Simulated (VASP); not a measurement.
# AlN (P6_3mc) in VASP: settings compared

One crystal, AlN, is run at these levels: LDA, PBEsol; tasks: single point.

All numbers are computed with VASP 6.6.1; they aren't measurements. Logs are shortened: lines on timing, memory, paths and dates and some standing lists are left out, and cuts for length are marked.

**Experimental background.**

From “Self-assembly of well-separated AlN nanowires directly on sputtered metallic TiN films”, 2019, arxiv:1910.07391, for a bulk crystal of AlN at 10 K: band gap 6.034 eV (an exciton energy, a little under the gap).

From “Structural and optical properties of self-assembled AlN nanowires grown on SiO2/Si substrates by molecular beam epitaxy”, 2024, arxiv:2402.00216, for a bulk crystal of AlN at 0 K: band gap 6.0343 eV (an exciton energy, a little under the gap).

How close the calculation comes is told below.

## Step 1: Starting point

Symmetry: P6_3mc, No. 186, hexagonal system. Conventional cell: a = 3.113 Å, b = 3.113 Å, c = 4.981 Å, α = 90.00°, β = 90.00°, γ = 120.00°. Al (site symmetry 3m) is surrounded by 4 N at 1.89 to 1.90 Å. N (site symmetry 3m) is surrounded by 4 Al at 1.89 to 1.90 Å.

## Step 2: Single point, LDA

File INCAR:

```
  PREC = Accurate
  ENCUT = 520
  EDIFF = 1E-7
  ISMEAR = 0
  SIGMA = 0.01
  LREAL = False
  LASPH = True
  NELM = 80
  ALGO = Normal
  ISIF = 2
  LWAVE = False
  LCHARG = False
  GGA = CA
  NBANDS = 16
  LUSENCCL = False
```

File KPOINTS:

```
Automatic mesh
0
Gamma
  6 6 4
```

File POSCAR:

```
AlN
1.0
    3.1130000000      0.0000000000      0.0000000000
   -1.5565000000      2.6959370820      0.0000000000
    0.0000000000      0.0000000000      4.9810000000
Al N
2 2
Direct
    0.3333333333      0.6666666667     -0.0010004424
    0.6666666667      0.3333333333      0.4989995576
    0.3333333333      0.6666666667      0.3810004424
    0.6666666667      0.3333333333      0.8810004424
```

Potentials or basis: VASP PAW LDA potentials, release 64 (Al, N).

Launch:

```bash
cat potpaw_LDA.64/Al/POTCAR potpaw_LDA.64/N/POTCAR > POTCAR
mpirun -np 1 vasp_std > vasp.out
```

OUTCAR:

```text
PREC = Accurate
   ENCUT = 520
   EDIFF = 1E-7
   ISMEAR = 0
   LREAL = False
   LASPH = True
   NELM = 80
   ISIF = 2
   GGA = CA

 ion  position               nearest neighbor table
   1  0.333  0.667  0.999-   4 1.89   4 1.89   4 1.89   3 1.90   2 3.07   2 3.07   2 3.07   2 3.07
                             2 3.07   2 3.07
   2  0.667  0.333  0.499-   3 1.89   3 1.89   3 1.89   4 1.90   1 3.07   1 3.07   1 3.07   1 3.07
                             1 3.07   1 3.07
   3  0.333  0.667  0.381-   2 1.89   2 1.89   2 1.89   1 1.90
   4  0.667  0.333  0.881-   1 1.89   1 1.89   1 1.89   2 1.90

  LATTYP: Found a hexagonal cell.
 ALAT       =     3.1130000000
 C/A-ratio  =     1.6000642467

  Lattice vectors:

 A1 = (   3.1130000000,   0.0000000000,   0.0000000000)
 A2 = (  -1.5565000000,   2.6959370820,   0.0000000000)
 A3 = (   0.0000000000,   0.0000000000,   4.9810000000)

Analysis of symmetry for initial positions (statically):
=====================================================================
 Subroutine PRICEL returns:
 Original cell was already a primitive cell.

 Routine SETGRP: Setting up the symmetry group for a
 hexagonal supercell.

 Subroutine GETGRP returns: Found 12 space group operations
 (whereof  6 operations were pure point group operations)
 out of a pool of 24 trial point group operations.

The static configuration has the point symmetry C_3v.
 The point group associated with its full space group is C_6v.

Analysis of symmetry for dynamics (positions and initial velocities):
=====================================================================
 Subroutine PRICEL returns:
 Original cell was already a primitive cell.

 Routine SETGRP: Setting up the symmetry group for a
 hexagonal supercell.

 Subroutine GETGRP returns: Found 12 space group operations
 (whereof  6 operations were pure point group operations)
 out of a pool of 24 trial point group operations.

The dynamic configuration has the point symmetry C_3v.
 The point group associated with its full space group is C_6v.

 Subroutine INISYM returns: Found 12 space group operations
 (whereof  6 operations are pure point group operations),
 and found     1 'primitive' translations

----------------------------------------------------------------------------------------

                                     Primitive cell

  volume of cell :      41.8028

  direct lattice vectors                    reciprocal lattice vectors
     3.113000000  0.000000000  0.000000000     0.321233537  0.185464269 -0.000000000
    -1.556500000  2.695937082  0.000000000     0.000000000  0.370928538  0.000000000
     0.000000000  0.000000000  4.981000000     0.000000000 -0.000000000  0.200762899

  length of vectors
     3.113000000  3.113000000  4.981000000     0.370928538  0.370928538  0.200762899

  position of ions in fractional coordinates (direct lattice)
     0.333333333  0.666666667  0.998999558
     0.666666667  0.333333333  0.498999558
     0.333333333  0.666666667  0.381000442
     0.666666667  0.333333333  0.881000442

  ion indices of the primitive-cell ions
   primitive index   ion index
                 1           1
                 2           2
                 3           3
                 4           4

----------------------------------------------------------------------------------------

 KPOINTS: Automatic mesh

Automatic generation of k-mesh.
 Grid dimensions read from file:
 generate k-points for:    6    6    4

 Generating k-lattice:

  Cartesian coordinates                     Fractional coordinates (reciprocal lattice)
     0.053538923  0.030910711 -0.000000000     0.166666667  0.000000000  0.000000000
     0.000000000  0.061821423  0.000000000     0.000000000  0.166666667  0.000000000
     0.000000000 -0.000000000  0.050190725     0.000000000  0.000000000  0.250000000

  Length of vectors
     0.061821423  0.061821423  0.050190725

  Shift w.r.t. Gamma in fractional coordinates (k-lattice)
     0.000000000  0.000000000  0.000000000

 Subroutine IBZKPT returns following result:
 ===========================================

 Found     21 irreducible k-points:

 Following reciprocal coordinates:
            Coordinates               Weight
  0.000000  0.000000  0.000000      1.000000
  0.166667  0.000000  0.000000      6.000000
  0.333333  0.000000  0.000000      6.000000
  0.500000  0.000000  0.000000      3.000000
  0.166667  0.166667  0.000000      6.000000
  0.333333  0.166667  0.000000     12.000000
[... 13 lines left out ...]
  0.333333  0.166667  0.500000     12.000000
  0.333333  0.333333  0.500000      2.000000
   k-points           NKPTS =     21   k-points in BZ     NKDIM =     21   number of bands    NBANDS=     16
   number of dos      NEDOS =    301   number of ions     NIONS =      4
   total plane-waves  NPLWV =  23040
   dimension x,y,z NGX =    24 NGY =   24 NGZ =   40
   dimension x,y,z NGXF=    48 NGYF=   48 NGZF=   80
   ions per type =               2   2
   NGX,Y,Z   is equivalent  to a cutoff of  12.82, 12.82, 13.35 a.u.
   NGXF,Y,Z  is equivalent  to a cutoff of  25.63, 25.63, 26.70 a.u.
 SYSTEM =  unknown system
   PREC   = accura    normal or accurate (medium, high low for compatibility)
   ISTART =      0    job   : 0-new  1-cont  2-samecut
   ICHARG =      2    charge: 1-file 2-atom 10-const
   ISPIN  =      1    spin polarized calculation?
   LNONCOLLINEAR =      F non collinear calculations
   LSORBIT =      F    spin-orbit coupling
   LASPH  =      T    aspherical Exc in radial PAW
   ENCUT  =  520.0 eV  38.22 Ry    6.18 a.u.   5.79  5.79  9.26*2*pi/ulx,y,z
   NELM   =     80;   NELMIN=  2; NELMDL= -5     # of ELM steps
   EDIFF  = 0.1E-06   stopping-criterion for ELM
   LREAL  =      F    real-space projection
   EDIFFG = 0.1E-05   stopping-criterion for IOM
   NSW    =      0    number of steps for IOM
   IBRION =     -1    ionic relax: 0-MD 1-quasi-New 2-CG
   NFREE  =      0    steps in history (QN), initial steepest desc. (CG)
   ISIF   =      2    stress and relaxation
   ISYM   =      2    0-nonsym 1-usesym 2-fastsym
   POTIM  = 0.5000    time-step for ionic-motion
   TEBEG  =    0.0;   TEEND  =   0.0 temperature during run
   PSTRESS=    0.0 pullay stress
   NELECT =      16.0000    total number of electrons
   NUPDOWN=      -1.0000    fix difference up-down
   EMIN   =  10.00;   EMAX   =-10.00  energy-range for DOS
   EFERMI =   0.00;   METHOD = LEGACY
   ISMEAR =     0;   SIGMA  =   0.01  broadening in eV -4-tet -1-fermi 0-gaus
   EFERMI_NEDOS =   21; number of points for ismear=-14 and -15
   IALGO  =     38    algorithm
   IMIX   =      4    mixing-type and parameters
     AMIX     =   0.40;   BMIX     =  1.00
     AMIX_MAG =   1.60;   BMIX_MAG =  1.00
  volume/ion in A,a.u.               =      10.45        70.52
  Fermi-wavevector in a.u.,A,eV,Ry     =   1.188629  2.246183 19.222843  1.412839
  Thomas-Fermi vector in A             =   2.324754
   LORBIT       =      0    0 simple, 1 ext, 2 COOP (PROOUT), +10 PAW based schemes
   GGA     = CA    functional components
   LHFCALC =     F    Hartree Fock is set to
   AEXX    =    0.0000 exact exchange contribution
   IVDW    =     0    specifies the selected vdW correction
   LEPSILON=     F    determine dielectric tensor
   LRPA    =     F    only Hartree local field effects (RPA)
 non-spin polarized calculation
 Gauss-broadening in eV      SIGMA  =   0.01
  energy-cutoff  :      520.00
  volume of cell :       41.80
 maximum number of plane-waves:      1152
 NGX is ok and might be reduce to    24
   NGX = 11   NGY = 11   NGZ = 19

 number of electron      16.0000000 magnetization

 Free energy of the ion-electron system (eV)
  ---------------------------------------------------
  ext. energy  EPLUGINS =         0.00000000
  ---------------------------------------------------
  free energy    TOTEN  =       -32.82945477 eV

  energy without entropy =      -32.82945477  energy(sigma->0) =      -32.82945477

 E-fermi :   5.9918     XC(G=0): -11.2416

 val. band max:        5.8901816757   @ k =   0.0000   0.0000   0.0000
 cond. band min:      10.1055959196   @ k =   0.0000   0.0000   0.0000
 fundamental gap:      4.2154142439
 Fermi energy:         5.9918056548

 k-point     1 :       0.0000    0.0000    0.0000
  band No.  band energies     occupation
      1      -9.1419      2.00000
      2      -6.9210      2.00000
      3      -0.1583      2.00000
      4       5.0089      2.00000
      5       5.0089      2.00000
      6       5.6659      2.00000
[... 8 lines left out ...]
     15      18.7888      0.00000
     16      18.7888      0.00000

 k-point     2 :       0.1667    0.0000    0.0000
  band No.  band energies     occupation
      1      -8.7880      2.00000
      2      -6.7269      2.00000
      3       0.2590      2.00000
      4       3.5801      2.00000
      5       4.3849      2.00000
      6       4.6124      2.00000
[... 8 lines left out ...]
     15      18.0525      0.00000
     16      18.4949      0.00000

 k-point     3 :       0.3333    0.0000    0.0000
  band No.  band energies     occupation
      1      -7.8681      2.00000
      2      -6.3813      2.00000
      3       1.3382      2.00000
      4       1.4191      2.00000
      5       2.5467      2.00000
      6       4.0178      2.00000
[... 8 lines left out ...]
     15      17.7783      0.00000
     16      20.0430      0.00000

 k-point     4 :       0.5000    0.0000    0.0000
  band No.  band energies     occupation
      1      -7.1131      2.00000
      2      -6.3926      2.00000
      3       0.3890      2.00000
      4       1.6863      2.00000
      5       2.5084      2.00000
      6       3.7704      2.00000
[... 8 lines left out ...]
     15      18.5234      0.00000
     16      20.7498      0.00000
[... 267 lines left out ...]
 k-point    19 :       0.1667    0.1667    0.5000
  band No.  band energies     occupation
      1      -7.3980      2.00000
      2      -7.3980      2.00000
      3       1.6579      2.00000
      4       1.6579      2.00000
      5       4.0297      2.00000
      6       4.0297      2.00000
[... 8 lines left out ...]
     15      18.6243      0.00000
     16      18.6243      0.00000

 k-point    20 :       0.3333    0.1667    0.5000
  band No.  band energies     occupation
      1      -6.7464      2.00000
      2      -6.7464      2.00000
      3       0.6831      2.00000
      4       0.6831      2.00000
      5       3.2253      2.00000
      6       3.2253      2.00000
[... 8 lines left out ...]
     15      19.1420      0.00000
     16      19.1420      0.00000

 k-point    21 :       0.3333    0.3333    0.5000
  band No.  band energies     occupation
      1      -6.5092      2.00000
      2      -6.5092      2.00000
      3       0.9983      2.00000
      4       0.9983      2.00000
      5       1.9760      2.00000
      6       1.9760      2.00000
[... 8 lines left out ...]
     15      19.5268      0.00000
     16      19.5268      0.00000

------------------------ aborting loop because EDIFF is reached ----------------------------------------

  FORCE on cell =-STRESS in cart. coord.  units (eV):
  Direction    XX          YY          ZZ          XY          YZ          ZX
  --------------------------------------------------------------------------------------
  -------------------------------------------------------------------------------------
  Total       -1.1099969     -1.1099969     -1.0173197      0.0000000     -0.0000000      0.0000000
  in kB      -42.5428829    -42.5428829    -38.9908429      0.0000000     -0.0000000      0.0000000
  external PRESSURE =     -41.3588696 kB  Pullay stress =       0.0000000 kB

 VOLUME and BASIS-vectors are now :
 -----------------------------------------------------------------------------
  energy-cutoff  :      520.00
  volume of cell :       41.80
      direct lattice vectors                 reciprocal lattice vectors
     3.113000000  0.000000000  0.000000000     0.321233537  0.185464269 -0.000000000
    -1.556500000  2.695937082  0.000000000     0.000000000  0.370928538  0.000000000
     0.000000000  0.000000000  4.981000000     0.000000000 -0.000000000  0.200762899

 POSITION                                       TOTAL-FORCE (eV/Angst)
 -----------------------------------------------------------------------------------
     -0.00000      1.79729      4.97602         0.000000      0.000000      0.006854
      1.55650      0.89865      2.48552         0.000000      0.000000      0.006854
     -0.00000      1.79729      1.89776        -0.000000      0.000000     -0.006854
      1.55650      0.89865      4.38826         0.000000     -0.000000     -0.006854
 -----------------------------------------------------------------------------------
    total drift:                               -0.000000      0.000000      0.000501

  FREE ENERGIE OF THE ION-ELECTRON SYSTEM (eV)
  ---------------------------------------------------
  free  energy   TOTEN  =       -32.8294547673 eV

  energy  without entropy=      -32.8294547673  energy(sigma->0) =      -32.82945477
```

Wall time 22 s (1 × NVIDIA H100 80GB with 1 thread of AMD EPYC 7R13 (Zen 3), shared host); peak memory 1.2 GiB.

What came out:

```
Free energy            : -32.8295 eV
Pressure               : -4.1 GPa
Largest force          : 0.007 eV/Å
Band gap on the k mesh : 4.22 eV, direct
```

Forces in eV/Å, atoms in the order of the input:
```
Al   0.000  0.000  0.007
Al   0.000  0.000  0.007
N    0.000  0.000 -0.007
N    0.000  0.000 -0.007
```

## Step 3: Single point, PBEsol

File INCAR:

```
PREC = Accurate
ENCUT = 520
EDIFF = 1E-6
ISMEAR = 0
SIGMA = 0.01
LREAL = False
LASPH = True
NELM = 60
ALGO = Normal
ISIF = 2
LWAVE = False
LCHARG = False
GGA = PS
NBANDS = 16
LUSENCCL = False
```

KPOINTS is that of step 2.

POSCAR is that of step 2.

Potentials or basis: VASP PAW PBE potentials, release 64 (Al, N).

Launch:

```bash
cat potpaw_PBE.64/Al/POTCAR potpaw_PBE.64/N/POTCAR > POTCAR
mpirun -np 1 vasp_std > vasp.out
```

Run time: 17 s. Hardware: 1 × NVIDIA H100 80GB with 1 thread of AMD EPYC 7R13 (Zen 3), shared host; peak memory 1.2 GiB.

Results (log left out):

* Free energy: -31.3109 eV
* Pressure: 0.1 GPa
* Largest force: 0.004 eV/Å
* Band gap on the k mesh: 4.12 eV, direct

Forces in eV/Å, atoms in the order of the input:
```
Al   0.000  0.000 -0.004
Al   0.000  0.000 -0.004
N    0.000  0.000  0.004
N    0.000  0.000  0.004
```

Levels at points of the mesh, in eV from the valence-band top:
```
           k point  band 6  band 7  band 8  band 9  band 10  band 11
(0.00, 0.00, 0.00)   -0.23   -0.23    0.00    4.12     6.55    10.50
(0.50, 0.00, 0.00)   -2.12   -1.81   -0.70    5.66     5.67     8.08
(0.00, 0.00, 0.50)   -0.56   -0.56   -0.56    6.37     6.37    10.20
(0.50, 0.00, 0.50)   -1.49   -1.38   -1.38    5.17     5.17     9.12
```

Caveat: the PAW data sets were made with another functional, which shifts forces and pressure a little.

## Step 4: Against experiment

Step 2. A measured gap of AlN is 6.034 eV (an exciton energy, a little under the gap; 10 K; quoted in “Self-assembly of well-separated AlN nanowires directly on sputtered metallic TiN films”, 2019, arxiv:1910.07391); the calculated 4.22 eV misses it by -1.82 eV. 2 values of this kind are on record (6.034 to 6.0343 eV); this one was drawn at random. The value is that of LDA, without temperature or zero-point motion. Semilocal functionals fall short of measured gaps as a rule.

Step 3. A measured gap of AlN is 6.0343 eV (an exciton energy, a little under the gap; 0 K; quoted in “Structural and optical properties of self-assembled AlN nanowires grown on SiO2/Si substrates by molecular beam epitaxy”, 2024, arxiv:2402.00216); the calculated 4.12 eV misses it by -1.92 eV. 2 values of this kind are on record (6.034 to 6.0343 eV); this one was drawn at random. The value is that of PBEsol, without temperature or zero-point motion. Semilocal functionals fall short of measured gaps as a rule.
